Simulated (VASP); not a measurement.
BeBr2 (strained measured structure), PBE single-point calculation: the unnamed code's output and VASP's

```
CELL_PARAMETERS angstrom
-2.74356 5.42771 2.76069
2.74356 -5.42771 2.76069
2.74356 5.42771 -2.76069
ATOMIC_POSITIONS crystal
Be 0.25000 0.25000 0.00000
Be 0.75000 0.75000 0.00000
Br 0.11212 0.21698 0.32910
Br 0.88788 0.78302 0.67090
Br 0.38788 0.71698 0.10486
Br 0.61212 0.28302 0.89514
```

The unnamed code printed

```
SCF 1 converged in 7 iterations: F = -11324.408844 eV  dr2 = 2.62e-9
  greatest PAW one-centre occupation: 0.916 electrons in one spin orbital (limit 2), on the Br atom at site 5 (counted from 0), in its partial waves of l = 0
NSCF: frozen V_eff on 10 k-points
SCF converged after 7 iterations
Free energy (F): -11324.408844 eV
Harris-Foulkes:  -11324.408844 eV  (|F-HF|=6.33e-10)
Internal energy: -11324.408844 eV  (E = F + TS)
E sigma→0 (E₀):  -11324.408844 eV
Fermi energy:    3.677322 eV
--- Per-component energies (eV) ---
  E_band       = -120.600248
  E_kinetic    = 571.427390
  E_local      = -1056.254973  (includes V_loc(G=0)·N_el)
  E_nonlocal   = 290.908482
  E_hartree    = 288.022418
  E_xc         = -1095.725835
  E_vxc        = -453.434485  (∫ρ·V_xc dr)
  E_paw        = -9105.724167  (= ΣΔE_a)
  E_vpaw       = -49.291531  (= ΣTr[D̂ρ^β])
  E_aug_tail   = -0.000002  (compensation charges beyond the density's cutoff)
  E_ewald      = -1217.062157
  E_smearing   = -0.000000  (= −TS)
  E_closure    = 0.000000  (closes the sum)
  Σ components = -11324.408844   (vs F -11324.408844, Δ=0.00e0)
--- Forces (eV/Å), atoms counted from 1 ---
  atom   1  Be     0.00000000     0.00000000     0.00000000
  atom   2  Be     0.00000000     0.00000000     0.00000000
  atom   3  Br    -0.02056584    -0.01786430     0.00000000
  atom   4  Br     0.02056584     0.01786430    -0.00000000
  atom   5  Br    -0.02056584     0.01786430     0.00000000
  atom   6  Br     0.02056584    -0.01786430     0.00000000
  max |Σ_I F_I| component: 3.47e-18 eV/Å
--- Stress (GPa, compression-positive) ---
        1.101122       0.000000       0.000000
        0.000000       0.803127       0.000000
        0.000000       0.000000       0.953173
  P = ⅓ Tr σ = 0.9525 GPa (9.525 kbar)
--- Band table (eV; the first three rows and the last of 46) ---
  k-point 0: bands = ["-13.1816", "-12.3967", "-12.2581", "-12.2407", "-2.9920", "-2.6062", "-2.2573", "-1.4361", "-0.9981", "-0.9491", "-0.7800", "-0.7086", "0.5079", "0.6231", "0.7685", "0.8136", "6.3004", "6.5066", "7.8134", "8.0082", "8.5778"]
  k-point 1: bands = ["-13.1464", "-12.3999", "-12.2778", "-12.2618", "-2.9434", "-2.5913", "-2.3238", "-1.3661", "-1.0600", "-0.9595", "-0.9110", "-0.3797", "0.4368", "0.4567", "0.6197", "0.8486", "6.7234", "6.7923", "7.8978", "7.9707", "8.4470"]
  k-point 2: bands = ["-13.0658", "-12.4043", "-12.3463", "-12.2873", "-2.8362", "-2.5536", "-2.4164", "-1.2855", "-1.1080", "-1.0509", "-0.7641", "-0.1803", "0.0126", "0.2732", "0.5238", "0.9597", "7.3913", "7.5123", "7.8439", "8.1500", "8.4560"]
  k-point 45: bands = ["-13.0551", "-12.4196", "-12.4066", "-12.2408", "-2.8240", "-2.7675", "-2.0886", "-1.0688", "-0.8490", "-0.6512", "-0.5930", "-0.5883", "-0.2550", "0.2855", "0.5308", "0.7313", "6.6821", "7.0765", "7.1904", "7.2996", "8.1990"]
```

Each program uses its own PAW datasets. VASP's cell holds 32 valence electrons and the unnamed code's 32. The unnamed code's stress includes a Pulay correction; VASP's doesn't.

Task: What does VASP give for the same cell and level of theory?

Result: gap between bands v and c 5.28 eV; least direct gap 5.49 eV; pressure 1.0 GPa; largest force 0.02 eV/Å.

From OUTCAR

```
k-points           NKPTS =     46   k-points in BZ     NKDIM =     46   number of bands    NBANDS=     25

   NELECT =      32.0000    total number of electrons

   dimension x,y,z NGX =    50 NGY =   50 NGZ =   50
   dimension x,y,z NGXF=   100 NGYF=  100 NGZF=  100

  energy-cutoff  :      520.00
  volume of cell :      164.44
      direct lattice vectors                 reciprocal lattice vectors
    -2.743563641  5.427707239  2.760694230     0.000000000  0.092119928  0.181113864
     2.743563641 -5.427707239  2.760694230     0.182244725  0.000000000  0.181113864
     2.743563641  5.427707239 -2.760694230     0.182244725  0.092119928  0.000000000

 k-points in reciprocal lattice and weights: KPOINTS created by Atomic Simulation Env
   0.00000000  0.00000000  0.00000000       0.005
   0.16666667 -0.00000000  0.00000000       0.019
   0.33333333 -0.00000000  0.00000000       0.019
   0.50000000 -0.00000000  0.00000000       0.009
   0.00000000  0.16666667  0.00000000       0.019
   0.16666667  0.16666667  0.00000000       0.037
   0.33333333  0.16666667  0.00000000       0.037
   0.50000000  0.16666667  0.00000000       0.037
   ...

 E-fermi :  -0.2338

 k-point     1 :       0.0000    0.0000    0.0000
  band No.  band energies     occupation
      1     -14.8454      2.00000
      2     -14.0600      2.00000
      3     -13.9215      2.00000
      4     -13.9041      2.00000
      5      -4.6559      2.00000
      6      -4.2694      2.00000
      7      -3.9209      2.00000
      8      -3.0996      2.00000
      9      -2.6617      2.00000
     10      -2.6130      2.00000
     11      -2.4440      2.00000
     12      -2.3730      2.00000
     13      -1.1559      2.00000
     14      -1.0414      2.00000
     15      -0.8960      2.00000
     16      -0.8510      2.00000
     17       4.6350      0.00000
     18       4.8395      0.00000
     19       6.1480      0.00000
     20       6.3389      0.00000
     21       6.9080      0.00000
     22       7.1807      0.00000
     23       7.5719      0.00000
     24       8.1094      0.00000
     25       8.5785      0.00000

 k-point     2 :       0.1667   -0.0000    0.0000
  band No.  band energies     occupation
      1     -14.7925      2.00000
      2     -14.1100      2.00000
      3     -13.9274      2.00000
      4     -13.9135      2.00000
      5      -4.6124      2.00000
      6      -4.4339      2.00000
      7      -3.6210      2.00000
      8      -3.2912      2.00000
      9      -2.9465      2.00000
     10      -2.4209      2.00000
     11      -2.1909      2.00000
     12      -2.1542      2.00000
     13      -1.4636      2.00000
     14      -1.1438      2.00000
     15      -0.9310      2.00000
     16      -0.8830      2.00000
     17       5.0840      0.00000
     18       5.1581      0.00000
     19       5.8525      0.00000
     20       6.2692      0.00000
     21       7.0566      0.00000
     22       7.3238      0.00000
     23       7.6510      0.00000
     24       8.1177      0.00000
     25       8.1528      0.00000

 k-point     3 :       0.3333   -0.0000    0.0000
  band No.  band energies     occupation
      1     -14.6472      2.00000
      2     -14.2503      2.00000
      3     -13.9389      2.00000
      4     -13.9323      2.00000
      5      -4.5347      2.00000
      6      -4.5126      2.00000
      7      -3.5495      2.00000
      8      -3.1952      2.00000
      9      -3.0510      2.00000
     10      -2.3254      2.00000
     11      -2.1012      2.00000
     12      -1.9278      2.00000
     13      -1.7951      2.00000
     14      -1.3849      2.00000
     15      -0.9566      2.00000
     16      -0.8865      2.00000
     17       5.4588      0.00000
     18       5.8641      0.00000
     19       6.0496      0.00000
     20       6.4442      0.00000
     21       6.9980      0.00000
     22       7.1516      0.00000
     23       7.6811      0.00000
     24       7.6827      0.00000
     25       8.4850      0.00000

 k-point     4 :       0.5000   -0.0000    0.0000
  band No.  band energies     occupation
      1     -14.4478      2.00000
      2     -14.4478      2.00000
      3     -13.9430      2.00000
      4     -13.9430      2.00000
      5      -4.5045      2.00000
      6      -4.5045      2.00000
      7      -3.4383      2.00000
      8      -3.4383      2.00000
      9      -2.6329      2.00000
     10      -2.6329      2.00000
     11      -2.0695      2.00000
     12      -2.0695      2.00000
     13      -1.5708      2.00000
     14      -1.5708      2.00000
     15      -0.9112      2.00000
     16      -0.9112      2.00000
     17       5.6792      0.00000
     18       5.6792      0.00000
     19       6.8661      0.00000
     20       6.8661      0.00000
     21       7.1497      0.00000
     22       7.1497      0.00000
     23       7.2028      0.00000
     24       7.2028      0.00000
     25       8.5313      0.00000

 ...

  Total        1.1680079      0.8638013      1.0253825      0.0000000      0.0000000      0.0000000
  in kB       11.3801140      8.4161735      9.9904886      0.0000000      0.0000000      0.0000000
  external PRESSURE =       9.9289254 kB  Pullay stress =       0.0000000 kB

 POSITION                                       TOTAL-FORCE (eV/Angst)
 -----------------------------------------------------------------------------------
      0.00000      0.00000      1.38035         0.000000      0.000000      0.000000
      0.00000      0.00000      4.14104         0.000000      0.000000      0.000000
      1.19060      1.21712      0.00000        -0.012207     -0.009345      0.000000
      1.55296      4.21059      2.76069         0.012207      0.009345     -0.000000
      1.19060     -1.21712      2.76069        -0.012207      0.009345      0.000000
      1.55296      6.64482      0.00000         0.012207     -0.009345     -0.000000
 -----------------------------------------------------------------------------------
    total drift:                                0.000000     -0.000000      0.000000

  FREE ENERGIE OF THE ION-ELECTRON SYSTEM (eV)
  ---------------------------------------------------
  free  energy   TOTEN  =       -20.2538592014 eV

  energy  without entropy=      -20.2538592014  energy(sigma->0) =      -20.25385920
```

The PBE single point behind this (6 atoms in its input) needed 3.9 min (wall time) on one MPI rank of Intel Xeon Platinum 8488C. Command: `mpirun -np 1 vasp_std`. The host was shared with other jobs.
